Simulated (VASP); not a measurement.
# Na2LiInCl6 (Fm-3m) in VASP: single point with PBEsol

Aim: the single point of Na2LiInCl6 with PBEsol.

Program: VASP 6.6.1. These are calculated values, not measurements. Logs are shortened: lines on timing, memory, paths and dates and some standing lists are left out, and cuts for length are marked.

### 1 The cell of the first run

Symmetry: Fm-3m, No. 225, cubic system. The conventional cell has a = 10.093 Å, b = 10.093 Å, c = 10.093 Å, α = 90.00°, β = 90.00°, γ = 90.00°. Within 4.7 Å of Na (site symmetry -43m) lie 12 Cl at 3.57 Å and 4 Li at 4.37 Å and 4 In at 4.37 Å. Within 3.3 Å of Li (site symmetry m-3m) lie 6 Cl at 2.52 Å. Within 3.3 Å of In (site symmetry m-3m) lie 6 Cl at 2.52 Å. Cl (site symmetry 4mm) has 1 In at 2.52 Å and 1 Li at 2.52 Å within 3.3 Å.

### 2 Single point, PBEsol

INCAR

```
PREC = Accurate ; ENCUT = 520
EDIFF = 1E-7 ; ISMEAR = 0
SIGMA = 0.01 ; LREAL = False
LASPH = True ; NELM = 80
ALGO = Normal ; ISIF = 2
LWAVE = False ; LCHARG = True
GGA = PS ; LELF = True
LVHAR = True ; NBANDS = 47
```

KPOINTS

```
Automatic mesh
0
Gamma
  3 3 3
```

POSCAR

```
Na2LiInCl6
1.0
    0.0000000000      5.0465590000      5.0465590000
    5.0465590000      0.0000000000      5.0465590000
    5.0465590000      5.0465590000      0.0000000000
Na Li In Cl
2 1 1 6
Direct
    0.7500000000      0.7500000000      0.7500000000
    0.2500000000      0.2500000000      0.2500000000
    0.5000000000      0.5000000000      0.5000000000
    0.0000000000      0.0000000000      0.0000000000
    0.7500070000      0.2499930000      0.2499930000
    0.2499930000      0.2499930000      0.7500070000
    0.2499930000      0.7500070000      0.7500070000
    0.2499930000      0.7500070000      0.2499930000
    0.7500070000      0.2499930000      0.7500070000
    0.7500070000      0.7500070000      0.2499930000
```

Potentials or basis: VASP PAW PBE potentials, release 64 (Na_pv, Li_sv, In_d, Cl).

Command:

```sh
$ cat potpaw_PBE.64/Na_pv/POTCAR potpaw_PBE.64/Li_sv/POTCAR potpaw_PBE.64/In_d/POTCAR potpaw_PBE.64/Cl/POTCAR > POTCAR
$ mpirun -np 1 vasp_std > vasp.out
```

OUTCAR:

```text
PREC = Accurate
   ENCUT = 520
   EDIFF = 1E-7
   ISMEAR = 0
   LREAL = False
   LASPH = True
   NELM = 80
   ISIF = 2
   GGA = PS

 ion  position               nearest neighbor table
   1  0.750  0.750  0.750-
   2  0.250  0.250  0.250-
   3  0.500  0.500  0.500-   5 2.52   6 2.52   7 2.52   8 2.52   9 2.52  10 2.52
   4  0.000  0.000  0.000-   5 2.52   6 2.52   7 2.52   8 2.52   9 2.52  10 2.52
   5  0.750  0.250  0.250-   4 2.52   3 2.52
   6  0.250  0.250  0.750-   4 2.52   3 2.52
   7  0.250  0.750  0.750-   4 2.52   3 2.52
   8  0.250  0.750  0.250-   4 2.52   3 2.52
   9  0.750  0.250  0.750-   4 2.52   3 2.52
  10  0.750  0.750  0.250-   4 2.52   3 2.52

  LATTYP: Found a face centered cubic cell.
 ALAT       =    10.0931180000

  Lattice vectors:

 A1 = (   0.0000000000,   5.0465590000,   5.0465590000)
 A2 = (   5.0465590000,   0.0000000000,   5.0465590000)
 A3 = (   5.0465590000,   5.0465590000,   0.0000000000)

Analysis of symmetry for initial positions (statically):
=====================================================================
 Subroutine PRICEL returns:
 Original cell was already a primitive cell.

 Routine SETGRP: Setting up the symmetry group for a
 face centered cubic supercell.

 Subroutine GETGRP returns: Found 48 space group operations
 (whereof 48 operations were pure point group operations)
 out of a pool of 48 trial point group operations.

The static configuration has the point symmetry O_h .

Analysis of symmetry for dynamics (positions and initial velocities):
=====================================================================
 Subroutine PRICEL returns:
 Original cell was already a primitive cell.

 Routine SETGRP: Setting up the symmetry group for a
 face centered cubic supercell.

 Subroutine GETGRP returns: Found 48 space group operations
 (whereof 48 operations were pure point group operations)
 out of a pool of 48 trial point group operations.

The dynamic configuration has the point symmetry O_h .

 Subroutine INISYM returns: Found 48 space group operations
 (whereof 48 operations are pure point group operations),
 and found     1 'primitive' translations

[... 93 lines left out ...]
   IBRION =     -1    ionic relax: 0-MD 1-quasi-New 2-CG
   NFREE  =      0    steps in history (QN), initial steepest desc. (CG)
   ISIF   =      2    stress and relaxation
   ISYM   =      2    0-nonsym 1-usesym 2-fastsym
   POTIM  = 0.5000    time-step for ionic-motion
   TEBEG  =    0.0;   TEEND  =   0.0 temperature during run
   PSTRESS=    0.0 pullay stress
   NELECT =      72.0000    total number of electrons
   NUPDOWN=      -1.0000    fix difference up-down
   EMIN   =  10.00;   EMAX   =-10.00  energy-range for DOS
   EFERMI =   0.00;   METHOD = LEGACY
   ISMEAR =     0;   SIGMA  =   0.01  broadening in eV -4-tet -1-fermi 0-gaus
   EFERMI_NEDOS =   21; number of points for ismear=-14 and -15
   IALGO  =     38    algorithm
   IMIX   =      4    mixing-type and parameters
     AMIX     =   0.40;   BMIX     =  1.00
     AMIX_MAG =   1.60;   BMIX_MAG =  1.00
  volume/ion in A,a.u.               =      25.70       173.47
  Fermi-wavevector in a.u.,A,eV,Ry     =   1.071142  2.024165 15.610574  1.147345
  Thomas-Fermi vector in A             =   2.206873
   LORBIT       =      0    0 simple, 1 ext, 2 COOP (PROOUT), +10 PAW based schemes
   GGA     = PS    functional components
   LHFCALC =     F    Hartree Fock is set to
   AEXX    =    0.0000 exact exchange contribution
   IVDW    =     0    specifies the selected vdW correction
   LEPSILON=     F    determine dielectric tensor
   LRPA    =     F    only Hartree local field effects (RPA)
 non-spin polarized calculation
 Gauss-broadening in eV      SIGMA  =   0.01
  energy-cutoff  :      520.00
  volume of cell :      257.05
 maximum number of plane-waves:      6951
 NGX is ok and might be reduce to    54
   NGX = 27   NGY = 27   NGZ = 27

 number of electron      72.0000010 magnetization

 Free energy of the ion-electron system (eV)
  ---------------------------------------------------
  ext. energy  EPLUGINS =         0.00000000
  ---------------------------------------------------
  free energy    TOTEN  =       -33.89303669 eV

  energy without entropy =      -33.89303669  energy(sigma->0) =      -33.89303669

 E-fermi :  -0.0131     XC(G=0):  -8.0161

 val. band max:       -0.0567852992   @ k =   0.0000   0.0000   0.0000
 cond. band min:       2.7403093432   @ k =   0.0000   0.0000   0.0000
 fundamental gap:      2.7970946425
 Fermi energy:        -0.0130668433

 k-point     1 :       0.0000    0.0000    0.0000
  band No.  band energies     occupation
      1     -43.4243      2.00000
      2     -22.5726      2.00000
      3     -22.5726      2.00000
      4     -22.5726      2.00000
      5     -22.5723      2.00000
      6     -22.5723      2.00000
[... 189 lines left out ...]
     46       8.2943      0.00000
     47       8.3622      0.00000

------------------------ aborting loop because EDIFF is reached ----------------------------------------

  FORCE on cell =-STRESS in cart. coord.  units (eV):
  Direction    XX          YY          ZZ          XY          YZ          ZX
  --------------------------------------------------------------------------------------
  -------------------------------------------------------------------------------------
  Total       -2.3820408     -2.3820408     -2.3820408      0.0000000      0.0000000     -0.0000000
  in kB      -14.8471710    -14.8471710    -14.8471710      0.0000000      0.0000000     -0.0000000
  external PRESSURE =     -14.8471710 kB  Pullay stress =       0.0000000 kB

 VOLUME and BASIS-vectors are now :
 -----------------------------------------------------------------------------
  energy-cutoff  :      520.00
  volume of cell :      257.05
      direct lattice vectors                 reciprocal lattice vectors
     0.000000000  5.046559000  5.046559000    -0.099077411  0.099077411  0.099077411
     5.046559000  0.000000000  5.046559000     0.099077411 -0.099077411  0.099077411
     5.046559000  5.046559000  0.000000000     0.099077411  0.099077411 -0.099077411

 POSITION                                       TOTAL-FORCE (eV/Angst)
 -----------------------------------------------------------------------------------
      7.56984      7.56984      7.56984        -0.000000      0.000000     -0.000000
      2.52328      2.52328      2.52328        -0.000000     -0.000000      0.000000
      5.04656      5.04656      5.04656        -0.000000     -0.000000      0.000000
      0.00000      0.00000      0.00000        -0.000000      0.000000      0.000000
      2.52321      5.04656      5.04656        -0.143832      0.000000      0.000000
      5.04656      5.04656      2.52321        -0.000000      0.000000     -0.143832
      7.56991      5.04656      5.04656         0.143832      0.000000      0.000000
      5.04656      2.52321      5.04656        -0.000000     -0.143832      0.000000
      5.04656      7.56991      5.04656        -0.000000      0.143832      0.000000
      5.04656      5.04656      7.56991        -0.000000      0.000000      0.143832
 -----------------------------------------------------------------------------------
    total drift:                               -0.000000     -0.000000      0.000000

  FREE ENERGIE OF THE ION-ELECTRON SYSTEM (eV)
  ---------------------------------------------------
  free  energy   TOTEN  =       -33.8930366881 eV

  energy  without entropy=      -33.8930366881  energy(sigma->0) =      -33.89303669
```

stdout:

```text
POSCAR found type information on POSCAR NaLiInCl
 POSCAR found :  4 types and      10 ions
 scaLAPACK will be used
 -----------------------------------------------------------------------------
|                                                                             |
|                                                                             |
|     You enforced a specific xc type in the INCAR file but a different       |
|     I HOPE YOU KNOW WHAT YOU ARE DOING!                                     |
|                                                                             |
 -----------------------------------------------------------------------------

 LDA part: xc-table for (Slater+PW92), standard interpolation
 POSCAR, INCAR and KPOINTS ok, starting setup
 FFT: planning ... GRIDC
 FFT: planning ... GRID_SOFT
 FFT: planning ... GRID
 WAVECAR not read
 entering main loop
```

Wall time 58 s (1 thread of Intel Xeon Platinum 8488C (Sapphire Rapids), shared host); peak memory 0.42 GiB.

What came out:

| Item | Value |
| --- | --- |
| Free energy | -33.8930 eV |
| Band gap on the k mesh | 2.80 eV, direct |

Caveat: the cutoff is under 1.25 times the usual one of these potentials, so pressure, stress and relaxed cells hold a basis-set (Pulay) error; the PAW data sets were made with another functional, which shifts forces and pressure a little; spin-orbit coupling is left out, which moves the levels of the heavy elements. Expect the measured gap to be larger: semilocal functionals such as PBEsol lack the derivative discontinuity.
